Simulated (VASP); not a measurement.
# K2ScCuF6 (Fm-3m) in VASP: single point with PBEsol

Aim: the single point of K2ScCuF6 with PBEsol.

All numbers are computed with VASP 6.6.1; they aren't measurements. Logs are shortened: lines on timing, memory, paths and dates and some standing lists are left out, and cuts for length are marked.

**1. The crystal as given**

Symmetry: Fm-3m, No. 225, cubic system. The conventional cell has a = 8.557 Å, b = 8.557 Å, c = 8.557 Å, α = 90.00°, β = 90.00°, γ = 90.00°. K (site symmetry -43m) is surrounded by 12 F at 3.03 Å. Sc (site symmetry m-3m) is surrounded by 6 F at 2.03 Å. Cu (site symmetry m-3m) has 6 F at 2.24 Å as nearest neighbours. Around F (site symmetry 4mm) lie 1 Sc at 2.03 Å and 1 Cu at 2.24 Å.

The cell comes from a database or a generator and needn't be the stable form of this composition.

**2. Single point, PBEsol**

Contents of INCAR:

```
SYSTEM = K2ScCuF6
ALGO     = Normal         ! electronic algorithm
EDIFF    = 1E-6           ! SCF threshold, eV
ENCUT    = 520            ! plane-wave cutoff, eV
GGA      = PS             ! functional
ISIF     = 2              ! what is computed and relaxed
ISMEAR   = 0              ! smearing method
LASPH    = .TRUE.         ! aspherical terms in the spheres
LCHARG   = .FALSE.        ! write CHGCAR
LREAL    = .FALSE.        ! projectors in reciprocal space
LWAVE    = .FALSE.        ! write WAVECAR
NBANDS   = 52             ! bands
NELM     = 100            ! most SCF steps
PREC     = Accurate       ! precision mode
SIGMA    = 0.01           ! smearing width, eV
```

Contents of KPOINTS:

```
k-points
0
G
  4 4 4
  0 0 0
```

Contents of POSCAR:

```
K2ScCuF6
1.0
    0.0000000000      4.2785180000      4.2785180000
    4.2785180000      0.0000000000      4.2785180000
    4.2785180000      4.2785180000      0.0000000000
K Sc Cu F
2 1 1 6
Direct
    0.7500000000      0.7500000000      0.7500000000
    0.2500000000      0.2500000000      0.2500000000
    0.0000000000      0.0000000000      0.0000000000
    0.5000000000      0.5000000000      0.5000000000
    0.7623190000      0.2376810000      0.2376810000
    0.2376810000      0.2376810000      0.7623190000
    0.2376810000      0.7623190000      0.7623190000
    0.2376810000      0.7623190000      0.2376810000
    0.7623190000      0.2376810000      0.7623190000
    0.7623190000      0.7623190000      0.2376810000
```

Potentials or basis: VASP PAW PBE potentials, release 64 (K_sv, Sc_sv, Cu, F).

Run with:

```console
> cat potpaw_PBE.64/K_sv/POTCAR potpaw_PBE.64/Sc_sv/POTCAR potpaw_PBE.64/Cu/POTCAR potpaw_PBE.64/F/POTCAR > POTCAR
> mpirun -np 1 vasp_std > vasp.out
```

OUTCAR:

```text
SYSTEM = K2ScCuF6
   EDIFF = 1E-6
   ENCUT = 520
   GGA = PS
   ISIF = 2
   ISMEAR = 0
   LASPH = .TRUE.
   LREAL = .FALSE.
   NELM = 100
   PREC = Accurate

 ion  position               nearest neighbor table
   1  0.750  0.750  0.750-
   2  0.250  0.250  0.250-
   3  0.000  0.000  0.000-   5 2.03   6 2.03   7 2.03   8 2.03   9 2.03  10 2.03
   4  0.500  0.500  0.500-   5 2.24   6 2.24   7 2.24   8 2.24   9 2.24  10 2.24
   5  0.762  0.238  0.238-   3 2.03   4 2.24
   6  0.238  0.238  0.762-   3 2.03   4 2.24
   7  0.238  0.762  0.762-   3 2.03   4 2.24
   8  0.238  0.762  0.238-   3 2.03   4 2.24
   9  0.762  0.238  0.762-   3 2.03   4 2.24
  10  0.762  0.762  0.238-   3 2.03   4 2.24

  LATTYP: Found a face centered cubic cell.
 ALAT       =     8.5570360000

  Lattice vectors:

 A1 = (   0.0000000000,   4.2785180000,   4.2785180000)
 A2 = (   4.2785180000,   0.0000000000,   4.2785180000)
 A3 = (   4.2785180000,   4.2785180000,   0.0000000000)

Analysis of symmetry for initial positions (statically):
[... 33 lines left out ...]
                                     Primitive cell

  volume of cell :     156.6427

  direct lattice vectors                    reciprocal lattice vectors
     0.000000000  4.278518000  4.278518000    -0.116862895  0.116862895  0.116862895
     4.278518000  0.000000000  4.278518000     0.116862895 -0.116862895  0.116862895
     4.278518000  4.278518000  0.000000000     0.116862895  0.116862895 -0.116862895

  length of vectors
     6.050738182  6.050738182  6.050738182     0.202412472  0.202412472  0.202412472

  position of ions in fractional coordinates (direct lattice)
     0.750000000  0.750000000  0.750000000
     0.250000000  0.250000000  0.250000000
     0.000000000  0.000000000  0.000000000
     0.500000000  0.500000000  0.500000000
     0.762319000  0.237681000  0.237681000
     0.237681000  0.237681000  0.762319000
     0.237681000  0.762319000  0.762319000
     0.237681000  0.762319000  0.237681000
     0.762319000  0.237681000  0.762319000
     0.762319000  0.762319000  0.237681000

  ion indices of the primitive-cell ions
   primitive index   ion index
                 1           1
                 2           2
                 3           3
                 4           4
                 5           5
                 6           6
                 7           7
                 8           8
                 9           9
                10          10

----------------------------------------------------------------------------------------

 KPOINTS: k-points

Automatic generation of k-mesh.
 Grid dimensions read from file:
 generate k-points for:    4    4    4

 Generating k-lattice:

  Cartesian coordinates                     Fractional coordinates (reciprocal lattice)
    -0.029215724  0.029215724  0.029215724     0.250000000  0.000000000  0.000000000
     0.029215724 -0.029215724  0.029215724     0.000000000  0.250000000  0.000000000
     0.029215724  0.029215724 -0.029215724     0.000000000  0.000000000  0.250000000

  Length of vectors
     0.050603118  0.050603118  0.050603118

  Shift w.r.t. Gamma in fractional coordinates (k-lattice)
     0.000000000  0.000000000  0.000000000

 Subroutine IBZKPT returns following result:
 ===========================================

 Found      8 irreducible k-points:

 Following reciprocal coordinates:
            Coordinates               Weight
  0.000000  0.000000  0.000000      1.000000
  0.250000  0.000000  0.000000      8.000000
  0.500000  0.000000  0.000000      4.000000
  0.250000  0.250000  0.000000      6.000000
  0.500000  0.250000  0.000000     24.000000
 -0.250000  0.250000  0.000000     12.000000
  0.500000  0.500000  0.000000      3.000000
 -0.250000  0.500000  0.250000      6.000000
   k-points           NKPTS =      8   k-points in BZ     NKDIM =      8   number of bands    NBANDS=     52
   number of dos      NEDOS =    301   number of ions     NIONS =     10
   total plane-waves  NPLWV = 110592
   dimension x,y,z NGX =    48 NGY =   48 NGZ =   48
   dimension x,y,z NGXF=    96 NGYF=   96 NGZF=   96
   ions per type =               2   1   1   6
   NGX,Y,Z   is equivalent  to a cutoff of  13.19, 13.19, 13.19 a.u.
   NGXF,Y,Z  is equivalent  to a cutoff of  26.38, 26.38, 26.38 a.u.
 SYSTEM =  K2ScCuF6
   PREC   = accura    normal or accurate (medium, high low for compatibility)
   ISTART =      0    job   : 0-new  1-cont  2-samecut
   ICHARG =      2    charge: 1-file 2-atom 10-const
   ISPIN  =      1    spin polarized calculation?
   LNONCOLLINEAR =      F non collinear calculations
   LSORBIT =      F    spin-orbit coupling
   LASPH  =      T    aspherical Exc in radial PAW
   ENCUT  =  520.0 eV  38.22 Ry    6.18 a.u.  11.25 11.25 11.25*2*pi/ulx,y,z
   NELM   =    100;   NELMIN=  2; NELMDL= -5     # of ELM steps
   EDIFF  = 0.1E-05   stopping-criterion for ELM
   LREAL  =      F    real-space projection
   EDIFFG = 0.1E-04   stopping-criterion for IOM
   NSW    =      0    number of steps for IOM
   IBRION =     -1    ionic relax: 0-MD 1-quasi-New 2-CG
   NFREE  =      0    steps in history (QN), initial steepest desc. (CG)
   ISIF   =      2    stress and relaxation
   ISYM   =      2    0-nonsym 1-usesym 2-fastsym
   POTIM  = 0.5000    time-step for ionic-motion
   TEBEG  =    0.0;   TEEND  =   0.0 temperature during run
   PSTRESS=    0.0 pullay stress
   NELECT =      82.0000    total number of electrons
   NUPDOWN=      -1.0000    fix difference up-down
   EMIN   =  10.00;   EMAX   =-10.00  energy-range for DOS
   EFERMI =   0.00;   METHOD = LEGACY
   ISMEAR =     0;   SIGMA  =   0.01  broadening in eV -4-tet -1-fermi 0-gaus
   EFERMI_NEDOS =   21; number of points for ismear=-14 and -15
   IALGO  =     38    algorithm
   IMIX   =      4    mixing-type and parameters
     AMIX     =   0.40;   BMIX     =  1.00
     AMIX_MAG =   1.60;   BMIX_MAG =  1.00
  volume/ion in A,a.u.               =      15.66       105.71
  Fermi-wavevector in a.u.,A,eV,Ry     =   1.319399  2.493302 23.685202  1.740813
  Thomas-Fermi vector in A             =   2.449300
   LORBIT       =      0    0 simple, 1 ext, 2 COOP (PROOUT), +10 PAW based schemes
   GGA     = PS    functional components
   LHFCALC =     F    Hartree Fock is set to
   AEXX    =    0.0000 exact exchange contribution
   IVDW    =     0    specifies the selected vdW correction
   LEPSILON=     F    determine dielectric tensor
   LRPA    =     F    only Hartree local field effects (RPA)
 non-spin polarized calculation
 Gauss-broadening in eV      SIGMA  =   0.01
  energy-cutoff  :      520.00
  volume of cell :      156.64
 maximum number of plane-waves:      4279
 NGX is ok and might be reduce to    48
   NGX = 23   NGY = 23   NGZ = 23

 number of electron      82.0000013 magnetization

 Free energy of the ion-electron system (eV)
  ---------------------------------------------------
  ext. energy  EPLUGINS =         0.00000000
  ---------------------------------------------------
  free energy    TOTEN  =       -53.57930817 eV

  energy without entropy =      -53.57930817  energy(sigma->0) =      -53.57930817

 E-fermi :   2.5167     XC(G=0):  -9.2965

 val. band max:        2.4072431002   @ k =   0.5000   0.0000   0.0000
 cond. band min:       3.5153595902   @ k =   0.0000   0.0000   0.0000
 fundamental gap:      1.1081164900
 Fermi energy:         2.5167412024

 k-point     1 :       0.0000    0.0000    0.0000
  band No.  band energies     occupation
      1     -48.0057      2.00000
      2     -28.3349      2.00000
      3     -28.3146      2.00000
      4     -27.0061      2.00000
      5     -27.0061      2.00000
      6     -27.0061      2.00000
[... 44 lines left out ...]
     51       7.5425      0.00000
     52       7.5729      0.00000

 k-point     2 :       0.2500    0.0000    0.0000
  band No.  band energies     occupation
      1     -48.0057      2.00000
      2     -28.3319      2.00000
      3     -28.3171      2.00000
      4     -27.0063      2.00000
      5     -27.0059      2.00000
      6     -27.0059      2.00000
[... 44 lines left out ...]
     51       7.9540      0.00000
     52       7.9566      0.00000

 k-point     3 :       0.5000    0.0000    0.0000
  band No.  band energies     occupation
      1     -48.0057      2.00000
      2     -28.3249      2.00000
      3     -28.3236      2.00000
      4     -27.0066      2.00000
      5     -27.0057      2.00000
      6     -27.0057      2.00000
[... 44 lines left out ...]
     51       8.3522      0.00000
     52       8.4282      0.00000

 k-point     4 :       0.2500    0.2500    0.0000
  band No.  band energies     occupation
      1     -48.0057      2.00000
      2     -28.3315      2.00000
      3     -28.3172      2.00000
      4     -27.0063      2.00000
      5     -27.0063      2.00000
      6     -27.0052      2.00000
[... 44 lines left out ...]
     51       7.8900      0.00000
     52       7.8904      0.00000

 k-point     5 :       0.5000    0.2500    0.0000
  band No.  band energies     occupation
      1     -48.0057      2.00000
      2     -28.3269      2.00000
      3     -28.3214      2.00000
      4     -27.0065      2.00000
      5     -27.0061      2.00000
      6     -27.0051      2.00000
[... 44 lines left out ...]
     51       8.2105      0.00000
     52       8.4206      0.00000

 k-point     6 :      -0.2500    0.2500    0.0000
  band No.  band energies     occupation
      1     -48.0057      2.00000
      2     -28.3278      2.00000
      3     -28.3206      2.00000
      4     -27.0063      2.00000
      5     -27.0059      2.00000
      6     -27.0057      2.00000
[... 44 lines left out ...]
     51       8.1838      0.00000
     52       8.5546      0.00000

 k-point     7 :       0.5000    0.5000    0.0000
  band No.  band energies     occupation
      1     -48.0057      2.00000
      2     -28.3282      2.00000
      3     -28.3198      2.00000
      4     -27.0066      2.00000
      5     -27.0066      2.00000
      6     -27.0042      2.00000
[... 44 lines left out ...]
     51       8.2123      0.00000
     52       8.4729      0.00000

 k-point     8 :      -0.2500    0.5000    0.2500
  band No.  band energies     occupation
      1     -48.0057      2.00000
      2     -28.3240      2.00000
      3     -28.3240      2.00000
      4     -27.0067      2.00000
      5     -27.0054      2.00000
      6     -27.0054      2.00000
[... 44 lines left out ...]
     51       8.4957      0.00000
     52       8.5002      0.00000

------------------------ aborting loop because EDIFF is reached ----------------------------------------

  FORCE on cell =-STRESS in cart. coord.  units (eV):
  Direction    XX          YY          ZZ          XY          YZ          ZX
  --------------------------------------------------------------------------------------
  -------------------------------------------------------------------------------------
  Total       -3.2447823     -3.2447823     -3.2447823     -0.0000000     -0.0000000      0.0000000
  in kB      -33.1883805    -33.1883805    -33.1883805     -0.0000000     -0.0000000      0.0000000
  external PRESSURE =     -33.1883805 kB  Pullay stress =       0.0000000 kB

 VOLUME and BASIS-vectors are now :
 -----------------------------------------------------------------------------
  energy-cutoff  :      520.00
  volume of cell :      156.64
      direct lattice vectors                 reciprocal lattice vectors
     0.000000000  4.278518000  4.278518000    -0.116862895  0.116862895  0.116862895
     4.278518000  0.000000000  4.278518000     0.116862895 -0.116862895  0.116862895
     4.278518000  4.278518000  0.000000000     0.116862895  0.116862895 -0.116862895

 POSITION                                       TOTAL-FORCE (eV/Angst)
 -----------------------------------------------------------------------------------
      6.41778      6.41778      6.41778         0.000000     -0.000000     -0.000000
      2.13926      2.13926      2.13926         0.000000      0.000000      0.000000
      0.00000      0.00000      0.00000         0.000000      0.000000      0.000000
      4.27852      4.27852      4.27852         0.000000      0.000000      0.000000
      2.03384      4.27852      4.27852        -0.075443      0.000000      0.000000
      4.27852      4.27852      2.03384         0.000000      0.000000     -0.075443
      6.52319      4.27852      4.27852         0.075443      0.000000      0.000000
      4.27852      2.03384      4.27852         0.000000     -0.075443      0.000000
      4.27852      6.52319      4.27852         0.000000      0.075443      0.000000
      4.27852      4.27852      6.52319         0.000000      0.000000      0.075443
 -----------------------------------------------------------------------------------
    total drift:                               -0.000000      0.000000      0.000000

  FREE ENERGIE OF THE ION-ELECTRON SYSTEM (eV)
  ---------------------------------------------------
  free  energy   TOTEN  =       -53.5793081732 eV

  energy  without entropy=      -53.5793081732  energy(sigma->0) =      -53.57930817
```

Run time: 62 s. Hardware: 1 thread of Intel Xeon 6975P-C (Granite Rapids), shared host; peak memory 0.35 GiB.

What came out:

```
Free energy            : -53.5793 eV
Pressure               : -3.3 GPa
Largest force          : 0.075 eV/Å
Band gap on the k mesh : 1.11 eV, indirect (least direct gap 1.26 eV)
```

Forces on the atoms (eV/Å):
```
K    0.000  0.000  0.000
K    0.000  0.000  0.000
Sc   0.000  0.000  0.000
Cu   0.000  0.000  0.000
F   -0.075  0.000  0.000
F    0.000  0.000 -0.075
F    0.075  0.000  0.000
F    0.000 -0.075  0.000
F    0.000  0.075  0.000
F    0.000  0.000  0.075
```

Levels at points of the mesh, in eV from the valence-band top:
```
           k point  band 38  band 39  band 40  band 41  band 42  band 43  band 44  band 45
(0.00, 0.00, 0.00)    -0.60    -0.60    -0.15    -0.15     1.11     2.14     2.14     2.14
(0.50, 0.00, 0.00)    -0.53    -0.53     0.00     0.00     2.12     2.14     2.14     2.69
(0.50, 0.50, 0.00)    -0.51    -0.51    -0.14    -0.11     2.10     2.18     2.21     2.21
```

Caveat: the PAW data sets were made with another functional, which shifts forces and pressure a little. A k mesh can miss the band edges.
